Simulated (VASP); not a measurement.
# LuAs (Fm-3m) in VASP: relaxation of cell and atoms with r2SCAN

Aim: the relaxation of cell and atoms of LuAs with r2SCAN.

Everything below comes from runs of VASP 6.6.1. Logs are shortened: lines on timing, memory, paths and dates and some standing lists are left out, and cuts for length are marked.

### 1 The cell of the first run

It takes space group Fm-3m (No. 225, cubic). Conventional cell: a = 5.676 Å, b = 5.676 Å, c = 5.676 Å, α = 90.00°, β = 90.00°, γ = 90.00°. Lu (site symmetry m-3m) has 6 As at 2.84 Å within 3.7 Å. As (site symmetry m-3m) has 6 Lu at 2.84 Å within 3.7 Å.

### 2 Relaxation of cell and atoms, r2SCAN

The input, POSCAR:

```
LuAs
1.0
    0.0000000000      2.8381910000      2.8381910000
    2.8381910000      0.0000000000      2.8381910000
    2.8381910000      2.8381910000      0.0000000000
Lu As
1 1
Direct
    0.5000000000      0.5000000000      0.5000000000
    0.0000000000      0.0000000000      0.0000000000
```

The input, INCAR.step1:

```
SYSTEM = LuAs
  ALGO = Normal
  EDIFF = 1E-4
  ENCUT = 600
  GGA = PE
  ISMEAR = 0
  LASPH = .True.
  LCHARG = .False.
  LREAL = .False.
  LWAVE = .True.
  NELM = 100
  PREC = Accurate
  SIGMA = 0.1
```

The input, INCAR.step2:

```
SYSTEM = LuAs
  ALGO = Normal
  EDIFF = 1E-6
  EDIFFG = -0.02
  ENCUT = 600
  IBRION = 2
  ISIF = 3
  ISMEAR = 0
  ISTART = 1
  LASPH = .True.
  LCHARG = .False.
  LMIXTAU = .True.
  LREAL = .False.
  LWAVE = .False.
  METAGGA = R2SCAN
  NELM = 100
  NSW = 70
  PREC = Accurate
  SIGMA = 0.1
```

The input, KPOINTS:

```
k-points
0
Gamma
  16 16 16
  0 0 0
```

Potentials or basis: VASP PAW PBE potentials, release 64 (Lu, As).

On the command line:

```sh
> cat potpaw_PBE.64/Lu/POTCAR potpaw_PBE.64/As/POTCAR > POTCAR
> cp INCAR.step1 INCAR
> mpirun -np 1 vasp_std > vasp.out
> cp INCAR.step2 INCAR
> mpirun -np 1 vasp_std > vasp.out
```

OUTCAR:

```text
SYSTEM = LuAs
   EDIFF = 1E-6
   EDIFFG = -0.02
   ENCUT = 600
   IBRION = 2
   ISIF = 3
   ISMEAR = 0
   ISTART = 1
   LASPH = .True.
   LREAL = .False.
   METAGGA = R2SCAN
   NELM = 100
   NSW = 70
   PREC = Accurate

 ion  position               nearest neighbor table
   1  0.500  0.500  0.500-   2 2.84   2 2.84   2 2.84   2 2.84   2 2.84   2 2.84
   2  0.000  0.000  0.000-   1 2.84   1 2.84   1 2.84   1 2.84   1 2.84   1 2.84

  LATTYP: Found a face centered cubic cell.
 ALAT       =     5.6763820000

  Lattice vectors:

 A1 = (   0.0000000000,   2.8381910000,   2.8381910000)
 A2 = (   2.8381910000,   0.0000000000,   2.8381910000)
 A3 = (   2.8381910000,   2.8381910000,   0.0000000000)

Analysis of symmetry for initial positions (statically):
=====================================================================
 Subroutine PRICEL returns:
 Original cell was already a primitive cell.

 Routine SETGRP: Setting up the symmetry group for a
 face centered cubic supercell.

 Subroutine GETGRP returns: Found 48 space group operations
 (whereof 48 operations were pure point group operations)
 out of a pool of 48 trial point group operations.

The static configuration has the point symmetry O_h .

Analysis of symmetry for dynamics (positions and initial velocities):
=====================================================================
 Subroutine PRICEL returns:
 Original cell was already a primitive cell.

 Routine SETGRP: Setting up the symmetry group for a
 face centered cubic supercell.

 Subroutine GETGRP returns: Found 48 space group operations
 (whereof 48 operations were pure point group operations)
 out of a pool of 48 trial point group operations.

The dynamic configuration has the point symmetry O_h .

 Subroutine INISYM returns: Found 48 space group operations
 (whereof 48 operations are pure point group operations),
 and found     1 'primitive' translations

----------------------------------------------------------------------------------------

                                     Primitive cell

  volume of cell :      45.7251

  direct lattice vectors                    reciprocal lattice vectors
     0.000000000  2.838191000  2.838191000    -0.176168552  0.176168552  0.176168552
     2.838191000  0.000000000  2.838191000     0.176168552 -0.176168552  0.176168552
     2.838191000  2.838191000  0.000000000     0.176168552  0.176168552 -0.176168552

  length of vectors
     4.013808205  4.013808205  4.013808205     0.305132884  0.305132884  0.305132884

  position of ions in fractional coordinates (direct lattice)
     0.500000000  0.500000000  0.500000000
     0.000000000  0.000000000  0.000000000

  ion indices of the primitive-cell ions
   primitive index   ion index
                 1           1
                 2           2

----------------------------------------------------------------------------------------

 KPOINTS: k-points

Automatic generation of k-mesh.
 Grid dimensions read from file:
 generate k-points for:   16   16   16

 Generating k-lattice:

  Cartesian coordinates                     Fractional coordinates (reciprocal lattice)
    -0.011010535  0.011010535  0.011010535     0.062500000  0.000000000  0.000000000
     0.011010535 -0.011010535  0.011010535     0.000000000  0.062500000  0.000000000
     0.011010535  0.011010535 -0.011010535     0.000000000  0.000000000  0.062500000

  Length of vectors
     0.019070805  0.019070805  0.019070805

  Shift w.r.t. Gamma in fractional coordinates (k-lattice)
     0.000000000  0.000000000  0.000000000

 Subroutine IBZKPT returns following result:
 ===========================================

 Found    145 irreducible k-points:

 Following reciprocal coordinates:
            Coordinates               Weight
  0.000000  0.000000  0.000000      1.000000
  0.062500  0.000000  0.000000      8.000000
  0.125000  0.000000  0.000000      8.000000
  0.187500  0.000000  0.000000      8.000000
  0.250000  0.000000  0.000000      8.000000
  0.312500  0.000000  0.000000      8.000000
[... 16 lines left out ...]
 -0.125000  0.062500  0.000000     24.000000
 -0.062500  0.062500  0.000000     12.000000
 [... further k-points ...]
   k-points           NKPTS =    145   k-points in BZ     NKDIM =    145   number of bands    NBANDS=     19
   number of dos      NEDOS =    301   number of ions     NIONS =      2
   total plane-waves  NPLWV =  32768
   dimension x,y,z NGX =    32 NGY =   32 NGZ =   32
   dimension x,y,z NGXF=    64 NGYF=   64 NGZF=   64
   ions per type =               1   1
   NGX,Y,Z   is equivalent  to a cutoff of  13.25, 13.25, 13.25 a.u.
   NGXF,Y,Z  is equivalent  to a cutoff of  26.51, 26.51, 26.51 a.u.
 SYSTEM =  LuAs
   PREC   = accura    normal or accurate (medium, high low for compatibility)
   ISTART =      1    job   : 0-new  1-cont  2-samecut
   ICHARG =      0    charge: 1-file 2-atom 10-const
   ISPIN  =      1    spin polarized calculation?
   LNONCOLLINEAR =      F non collinear calculations
   LSORBIT =      F    spin-orbit coupling
   LASPH  =      T    aspherical Exc in radial PAW
   ENCUT  =  600.0 eV  44.10 Ry    6.64 a.u.   8.02  8.02  8.02*2*pi/ulx,y,z
   NELM   =    100;   NELMIN=  2; NELMDL=  0     # of ELM steps
   EDIFF  = 0.1E-05   stopping-criterion for ELM
   LREAL  =      F    real-space projection
   EDIFFG = -.2E-01   stopping-criterion for IOM
   NSW    =     70    number of steps for IOM
   IBRION =      2    ionic relax: 0-MD 1-quasi-New 2-CG
   NFREE  =      1    steps in history (QN), initial steepest desc. (CG)
   ISIF   =      3    stress and relaxation
   ISYM   =      2    0-nonsym 1-usesym 2-fastsym
   POTIM  = 0.5000    time-step for ionic-motion
   TEBEG  =    0.0;   TEEND  =   0.0 temperature during run
   PSTRESS=    0.0 pullay stress
   NELECT =      30.0000    total number of electrons
   NUPDOWN=      -1.0000    fix difference up-down
   EMIN   =  10.00;   EMAX   =-10.00  energy-range for DOS
   EFERMI =   0.00;   METHOD = LEGACY
   ISMEAR =     0;   SIGMA  =   0.10  broadening in eV -4-tet -1-fermi 0-gaus
   EFERMI_NEDOS =   21; number of points for ismear=-14 and -15
   IALGO  =     38    algorithm
   IMIX   =      4    mixing-type and parameters
     AMIX     =   0.40;   BMIX     =  1.00
     AMIX_MAG =   1.60;   BMIX_MAG =  1.00
  volume/ion in A,a.u.               =      22.86       154.28
  Fermi-wavevector in a.u.,A,eV,Ry     =   1.422537  2.688206 27.532914  2.023612
  Thomas-Fermi vector in A             =   2.543230
   LORBIT       =      0    0 simple, 1 ext, 2 COOP (PROOUT), +10 PAW based schemes
   METAGGA = R2SCAN    functional components
   LHFCALC =     F    Hartree Fock is set to
   AEXX    =    0.0000 exact exchange contribution
   IVDW    =     0    specifies the selected vdW correction
   LEPSILON=     F    determine dielectric tensor
   LRPA    =     F    only Hartree local field effects (RPA)
 conjugate gradient relaxation of ions
 non-spin polarized calculation
 Gauss-broadening in eV      SIGMA  =   0.10
  energy-cutoff  :      600.00
  volume of cell :       45.73
 maximum number of plane-waves:      1550
   NGX = 17   NGY = 17   NGZ = 17

--------------------------------------- Ionic step        1  -------------------------------------------

 number of electron      29.9999998 magnetization

 Free energy of the ion-electron system (eV)
  ---------------------------------------------------
  ext. energy  EPLUGINS =         0.00000000
  ---------------------------------------------------
  free energy    TOTEN  =       -56.17003566 eV

  energy without entropy =      -56.16925701  energy(sigma->0) =      -56.16964633

------------------------ aborting loop because EDIFF is reached ----------------------------------------

  FORCE on cell =-STRESS in cart. coord.  units (eV):
  Direction    XX          YY          ZZ          XY          YZ          ZX
  --------------------------------------------------------------------------------------
  -------------------------------------------------------------------------------------
  Total        0.1284305      0.1284305      0.1284305      0.0000000     -0.0000000     -0.0000000
  in kB        4.5001163      4.5001163      4.5001163      0.0000000     -0.0000000     -0.0000000
  external PRESSURE =       4.5001163 kB  Pullay stress =       0.0000000 kB
[... 93 lines left out ...]
  energy  without entropy=      -56.1698142700  energy(sigma->0) =      -56.17018773

--------------------------------------- Ionic step        4  -------------------------------------------

 number of electron      29.9999998 magnetization

 Free energy of the ion-electron system (eV)
  ---------------------------------------------------
  ext. energy  EPLUGINS =         0.00000000
  ---------------------------------------------------
  free energy    TOTEN  =       -56.17053428 eV

  energy without entropy =      -56.16977937  energy(sigma->0) =      -56.17015683

 E-fermi :   3.6886     XC(G=0): -11.4115

 val. band max:        3.6610941438   @ k =   0.5000   0.4375   0.0000
 cond. band min:       3.7584369527   @ k =   0.4375   0.3750   0.0000
 fundamental gap:      0.0973428088
 Fermi energy:         3.6885800527

 k-point     1 :       0.0000    0.0000    0.0000
  band No.  band energies     occupation
      1     -54.2452      2.00000
      2     -24.2189      2.00000
      3     -24.2189      2.00000
      4     -24.2189      2.00000
      5      -8.4400      2.00000
      6      -1.5044      2.00000
[... 11 lines left out ...]
     18       5.3916      0.00000
     19       6.2096      0.00000
[... 489 lines left out ...]
      3     -24.2223      2.00000
      4     -24.2189      2.00000
      5      -8.3080      2.00000
      6      -1.5063      2.00000
[... 11 lines left out ...]
     18       5.8405      0.00000
     19       6.5165      0.00000

 [... further k-points ...]
[... 5 lines left out ...]
  --------------------------------------------------------------------------------------
  -------------------------------------------------------------------------------------
  Total        0.0004265      0.0004265      0.0004265     -0.0000000     -0.0000000      0.0000000
  in kB        0.0148708      0.0148708      0.0148708     -0.0000000     -0.0000000      0.0000000
  external PRESSURE =       0.0148708 kB  Pullay stress =       0.0000000 kB
[... 17 lines left out ...]
  FREE ENERGIE OF THE ION-ELECTRON SYSTEM (eV)
  ---------------------------------------------------
  free  energy   TOTEN  =       -56.1705342814 eV

  energy  without entropy=      -56.1697793698  energy(sigma->0) =      -56.17015683

 reached required accuracy - stopping structural energy minimisation
```

It took 11 min on 1 thread of Intel Xeon 6975P-C (Granite Rapids), shared host; peak memory 0.34 GiB.

What came out:

```yaml
Free_energy: -56.1705 eV
Relaxed_volume: 22.98 Å³/atom
Relaxed_cell: a = 4.020 Å, b = 4.020 Å, c = 4.020 Å, α = 60.00°, β = 60.00°, γ = 60.00°
Space_group_after_relaxing_to_0.1_Å: Fm-3m (No. 225)
Energy_gained_by_relaxing: 0.2 meV/atom
Ionic_steps: 4
Pressure_after_relaxing: 0.0 GPa
Band_gap_on_the_k_mesh: zero (bands 15 and 16 overlap by 0.80 eV)
```

Step by step:
| step | energy change (eV) | largest force (eV/Å) | pressure (GPa) | volume (Å³) |
| --- | --- | --- | --- | --- |
| 1 | 0.0000 | 0.0000 | 0.45 | 45.73 |
| 2 | -0.0004 | 0.0000 | -0.36 | 46.15 |
| 3 | -0.0005 | 0.0000 | -0.16 | 46.03 |
| 4 | -0.0005 | 0.0000 | 0.00 | 45.95 |

Final structure:
```cif
data_structure
_symmetry_space_group_name_H-M 'P 1'
_symmetry_Int_Tables_number 1
_cell_length_a 4.0204
_cell_length_b 4.0204
_cell_length_c 4.0204
_cell_angle_alpha 60.000
_cell_angle_beta 60.000
_cell_angle_gamma 60.000
_cell_volume 45.95
loop_
_atom_site_label
_atom_site_type_symbol
_atom_site_fract_x
_atom_site_fract_y
_atom_site_fract_z
_atom_site_occupancy
Lu1 Lu 0.50000 0.50000 0.50000 1
As1 As 0.00000 0.00000 0.00000 1
```

Caveat: the PAW data sets were made with another functional, which shifts forces and pressure a little; spin-orbit coupling is left out, which moves the levels of the heavy elements.
